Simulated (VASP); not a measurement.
# TlBiSe2: what moves the LDA gap besides the functional, part 2 of 2

Aim: test what besides the functional moves the gap of TlBiSe2. The starting structure is a computed structure from the Materials Project. The atoms were first relaxed with LDA in that cell, in a run that isn't shown, and the relaxed structure is the one below.

VASP 6.6.1.

Results so far: reference 0.073 eV; cell and atoms relaxed by LDA 0.177 eV; no band path 0.073 eV.

## (5) Bands with a cutoff of 500 eV

Level of this step: LDA; plane waves and PAW (Bi_d, Tl_d, Se) (VASP).

Against step 2 the input has ENCUT = 500.

Contents of INCAR:

```
SYSTEM = TlBiSe2
PREC = Accurate
ENCUT = 500
EDIFF = 1E-06
NELM = 100
ISMEAR = 0
SIGMA = 0.03
LREAL = .FALSE.
ALGO = Normal
GGA = CA
NBANDS = 34
LORBIT = 11
LWAVE = .FALSE.
LCHARG = .FALSE.
KPAR = 8
LASPH = .TRUE.
```

Contents of POSCAR:

```
TlBiSe2
1.0
   -4.2823284026      0.0000000000      0.0000000000
    2.1411642013     -3.7086051840      0.0000000000
    2.1411642013      1.2362017280      7.5849806900
Bi Tl Se
1 1 2
Direct
    0.0000000000      0.0000000000      0.0000000000
    0.0000000000      0.5000000000      0.5000000000
    0.5216031411      0.2608015706      0.7824047117
    0.4783968589      0.7391984294      0.2175952883
```

Contents of KPOINTS:

```
Automatic mesh
0
Gamma
6 6 6
0 0 0
```

Contents of KPOINTS_OPT:

```
Line mode
10
Line-mode
Reciprocal
  0.00000000   0.00000000   0.00000000 GAMMA
  0.00000000  -0.50000000   0.00000000 L

  0.00000000  -0.50000000   0.00000000 L
 -0.36875006  -0.31562497   0.18437503 B1

 -0.31562497  -0.31562497  -0.18437503 B
  0.00000000   0.00000000  -0.50000000 Z

  0.00000000   0.00000000  -0.50000000 Z
  0.00000000   0.00000000   0.00000000 GAMMA

  0.00000000   0.00000000   0.00000000 GAMMA
 -0.34218752  -0.34218752   0.34218752 X

 -0.34218752  -0.31562497   0.00000000 Q
 -0.50000000   0.00000000   0.00000000 F

 -0.50000000   0.00000000   0.00000000 F
 -0.47343745   0.00000000  -0.18437503 P1

 -0.47343745   0.00000000  -0.18437503 P1
  0.00000000   0.00000000  -0.50000000 Z

  0.00000000  -0.50000000   0.00000000 L
  0.00000000  -0.47343745  -0.34218752 P
```

PAW data sets: Bi_d, Tl_d and Se (LDA family, release 64).

Started as:

```console
mpirun -np 8 vasp_std
```

Log:

```text
[... set-up lines as in an earlier step ...]
 entering main loop
       N       E                     dE             d eps       ncg     rms          rms(c)
DAV:   1     0.308367722287E+03    0.30837E+03   -0.18340E+04  2176   0.111E+03
DAV:   2     0.118445982542E+02   -0.29652E+03   -0.28189E+03  2298   0.297E+02
DAV:   3    -0.169904930347E+02   -0.28835E+02   -0.28341E+02  2602   0.951E+01
DAV:   4    -0.179339051373E+02   -0.94341E+00   -0.94133E+00  2572   0.180E+01
[...]
DAV:  10    -0.173401945170E+02   -0.37778E-04   -0.45592E-04  2534   0.904E-02    0.299E-02
DAV:  11    -0.173402026356E+02   -0.81186E-05   -0.39259E-05  2680   0.275E-02    0.154E-02
DAV:  12    -0.173402030554E+02   -0.41981E-06   -0.31848E-06  2692   0.811E-03
   1 F= -.17340203E+02 E0= -.17340185E+02  d E =-.355264E-04
 Start KPOINTS_OPT (optional k-point list driver)
k-point batch [1-32\90]
       N       E                     dE             ncg
DAV:   1     0.150350423024E+04   -0.24085E+05     2176
DAV:   2    -0.791360908097E+04   -0.94171E+04     2288
DAV:   3    -0.882208621727E+04   -0.90848E+03     2618
DAV:   4    -0.885151984329E+04   -0.29434E+02     2594
DAV:   5    -0.885243628277E+04   -0.91644E+00     3056
DAV:   6    -0.885246040022E+04   -0.24117E-01     2718
DAV:   7    -0.885246152880E+04   -0.11286E-02     3224
DAV:   8    -0.885246153942E+04   -0.10622E-04     2068
DAV:   9    -0.885246154017E+04   -0.74980E-06     1912
[...]
k-point batch [65-90\90]
       N       E                     dE             ncg
DAV:   1     0.805783617022E+04   -0.23852E+05     1768
DAV:   2     0.350979481856E+03   -0.77069E+04     1826
DAV:   3    -0.387328316325E+03   -0.73831E+03     2124
DAV:   4    -0.411017979838E+03   -0.23690E+02     2100
DAV:   5    -0.411741141315E+03   -0.72316E+00     2568
DAV:   6    -0.411758161846E+03   -0.17021E-01     2236
DAV:   7    -0.411758969024E+03   -0.80718E-03     2720
DAV:   8    -0.411758975827E+03   -0.68035E-05     1682
DAV:   9    -0.411758976083E+03   -0.25539E-06     1550
```

Run time: 41 s. Hardware: 8 MPI ranks of Intel Xeon Platinum 8259CL at 2.50GHz (Skylake/Cascade Lake), shared host; peak memory 2.9 GiB; 4.8 min of CPU time.

From OUTCAR (step 5):

```text
  Total       -2.2172160     -2.2172160     -2.5384780     -0.0000000      0.0000000      0.0000000
  in kB      -29.4899167    -29.4899167    -33.7628370     -0.0000000      0.0000000      0.0000000
  external PRESSURE =     -30.9142234 kB  Pullay stress =       0.0000000 kB

 POSITION                                       TOTAL-FORCE (eV/Angst)
 -----------------------------------------------------------------------------------
      0.00000      0.00000      0.00000        -0.000000      0.000000      0.000000
      2.14116     -1.23620      3.79249        -0.000000     -0.000000      0.000000
      0.00000     -0.00000      5.93452        -0.000000      0.000000     -0.000930
     -0.00000     -2.47240      1.65046         0.000000     -0.000000      0.000930
 -----------------------------------------------------------------------------------
    total drift:                                0.000000      0.000000      0.000000

  FREE ENERGIE OF THE ION-ELECTRON SYSTEM (eV)
  ---------------------------------------------------
  free  energy   TOTEN  =       -17.3402030554 eV

  energy  without entropy=      -17.3401675290  energy(sigma->0) =      -17.34018529

[... 1 part as in an earlier step ...]

[... 2 further parts left out ...]
[key lines of the parts left out:]
E-fermi :   4.3073
```

With a cutoff of 500 eV the gap is 0.073 eV, +0.000 eV from the reference.

## (6) Bands with an 8×8×8 mesh

Against step 2 the input has an 8×8×8 mesh.

INCAR: that of step 5 with these lines changed.

```diff
@@ -2,3 +2,3 @@
 PREC = Accurate
-ENCUT = 500
+ENCUT = 350
 EDIFF = 1E-06
```

POSCAR is that of step 5.

Contents of KPOINTS:

```
Automatic mesh
0
Gamma
8 8 8
0 0 0
```

KPOINTS_OPT is that of step 5.

Started as:

```console
mpirun -np 8 vasp_std
```

Log:

```text
[... set-up lines as in an earlier step ...]
 entering main loop
       N       E                     dE             d eps       ncg     rms          rms(c)
DAV:   1     0.261743814539E+03    0.26174E+03   -0.15014E+04  4476   0.844E+02
DAV:   2     0.541034536514E+01   -0.25633E+03   -0.24472E+03  4788   0.252E+02
DAV:   3    -0.173287810275E+02   -0.22739E+02   -0.22411E+02  5328   0.818E+01
DAV:   4    -0.179378832673E+02   -0.60910E+00   -0.60826E+00  5196   0.148E+01
[...]
DAV:  10    -0.173328269653E+02   -0.38225E-04   -0.45988E-04  5270   0.899E-02    0.292E-02
DAV:  11    -0.173328347700E+02   -0.78047E-05   -0.37852E-05  5534   0.267E-02    0.154E-02
DAV:  12    -0.173328352228E+02   -0.45282E-06   -0.31555E-06  5444   0.805E-03
   1 F= -.17332835E+02 E0= -.17332827E+02  d E =-.168693E-04
 Start KPOINTS_OPT (optional k-point list driver)
k-point batch [1-65\90]
       N       E                     dE             ncg
DAV:   1     0.518608211321E+03   -0.41225E+05     4420
DAV:   2    -0.163499912812E+05   -0.16869E+05     4908
DAV:   3    -0.178818006802E+05   -0.15318E+04     5294
DAV:   4    -0.179235336471E+05   -0.41733E+02     5120
DAV:   5    -0.179248555586E+05   -0.13219E+01     6306
DAV:   6    -0.179248889896E+05   -0.33431E-01     5566
DAV:   7    -0.179248898622E+05   -0.87263E-03     6554
DAV:   8    -0.179248898723E+05   -0.10076E-04     4040
DAV:   9    -0.179248898728E+05   -0.53220E-06     3680
k-point batch [66-90\90]
       N       E                     dE             ncg
DAV:   1     0.229895347536E+05   -0.19290E+05     1700
DAV:   2     0.165919610050E+05   -0.63976E+04     1890
DAV:   3     0.160358168753E+05   -0.55614E+03     2086
DAV:   4     0.160217443419E+05   -0.14073E+02     1968
DAV:   5     0.160212633869E+05   -0.48095E+00     2558
DAV:   6     0.160212524150E+05   -0.10972E-01     2166
DAV:   7     0.160212521362E+05   -0.27876E-03     2614
DAV:   8     0.160212521341E+05   -0.21279E-05     1500
DAV:   9     0.160212521339E+05   -0.19450E-06     1454
```

It took 38 s on 8 MPI ranks; peak memory 2.8 GiB.

From OUTCAR (step 6):

```text
  Total       -2.4287768     -2.4287768     -2.7065050      0.0000000      0.0000000      0.0000000
  in kB      -32.3037650    -32.3037650    -35.9976685      0.0000000      0.0000000      0.0000000
  external PRESSURE =     -33.5350662 kB  Pullay stress =       0.0000000 kB

 POSITION                                       TOTAL-FORCE (eV/Angst)
 -----------------------------------------------------------------------------------
      0.00000      0.00000      0.00000         0.000000      0.000000     -0.000000
      2.14116     -1.23620      3.79249         0.000000     -0.000000     -0.000000
      0.00000     -0.00000      5.93452        -0.000000      0.000000      0.007376
     -0.00000     -2.47240      1.65046         0.000000      0.000000     -0.007376
 -----------------------------------------------------------------------------------
    total drift:                                0.000000     -0.000000      0.000000

  FREE ENERGIE OF THE ION-ELECTRON SYSTEM (eV)
  ---------------------------------------------------
  free  energy   TOTEN  =       -17.3328352228 eV

  energy  without entropy=      -17.3328183535  energy(sigma->0) =      -17.33282679

[... 1 part as in an earlier step ...]

[... 2 further parts left out ...]
[key lines of the parts left out:]
E-fermi :   4.3071
```

With an 8×8×8 mesh the gap is 0.070 eV, -0.003 eV from the reference.

## (7) The runs compared

```
                          run  gap (eV)  change (eV)  core minutes
                    reference     0.073            -          3.73
cell and atoms relaxed by LDA     0.177        0.104          3.47
                 no band path     0.073          0.0           1.2
           a cutoff of 500 eV     0.073          0.0          5.47
                an 8×8×8 mesh      0.07       -0.003          5.07
```

Core minutes are wall time times ranks of the run shown, on a shared host.

## (8) Outcome

| Property | Result |
| --- | --- |
| reference gap | 0.073 eV |
| gap with cell and atoms relaxed by LDA | 0.177 eV |
| gap with no band path | 0.073 eV |
| gap with a cutoff of 500 eV | 0.073 eV |
| gap with an 8×8×8 mesh | 0.070 eV |

In words: Among the runs that read a gap along the path, the one with cell and atoms relaxed by LDA moves it most, by +0.104 eV. On finer settings it changes by +0.000 eV with a cutoff of 500 eV and -0.003 eV with an 8×8×8 mesh. The functional's own error isn't tested here. Further runs on this material are not shown.

[Lines on the potential files, build, host, timing and source positions are cut from VASP's logs without a mark.]

[Logs are printed without paths, hosts, clocks, repeated set-up lines and the standing remarks that a program may print on its own settings, such as how far it seeks lower states.]

[Hosts, paths, dates, database ids (printed as entryN), source tags and the programs' standing remarks are cut or masked in the printed files.]
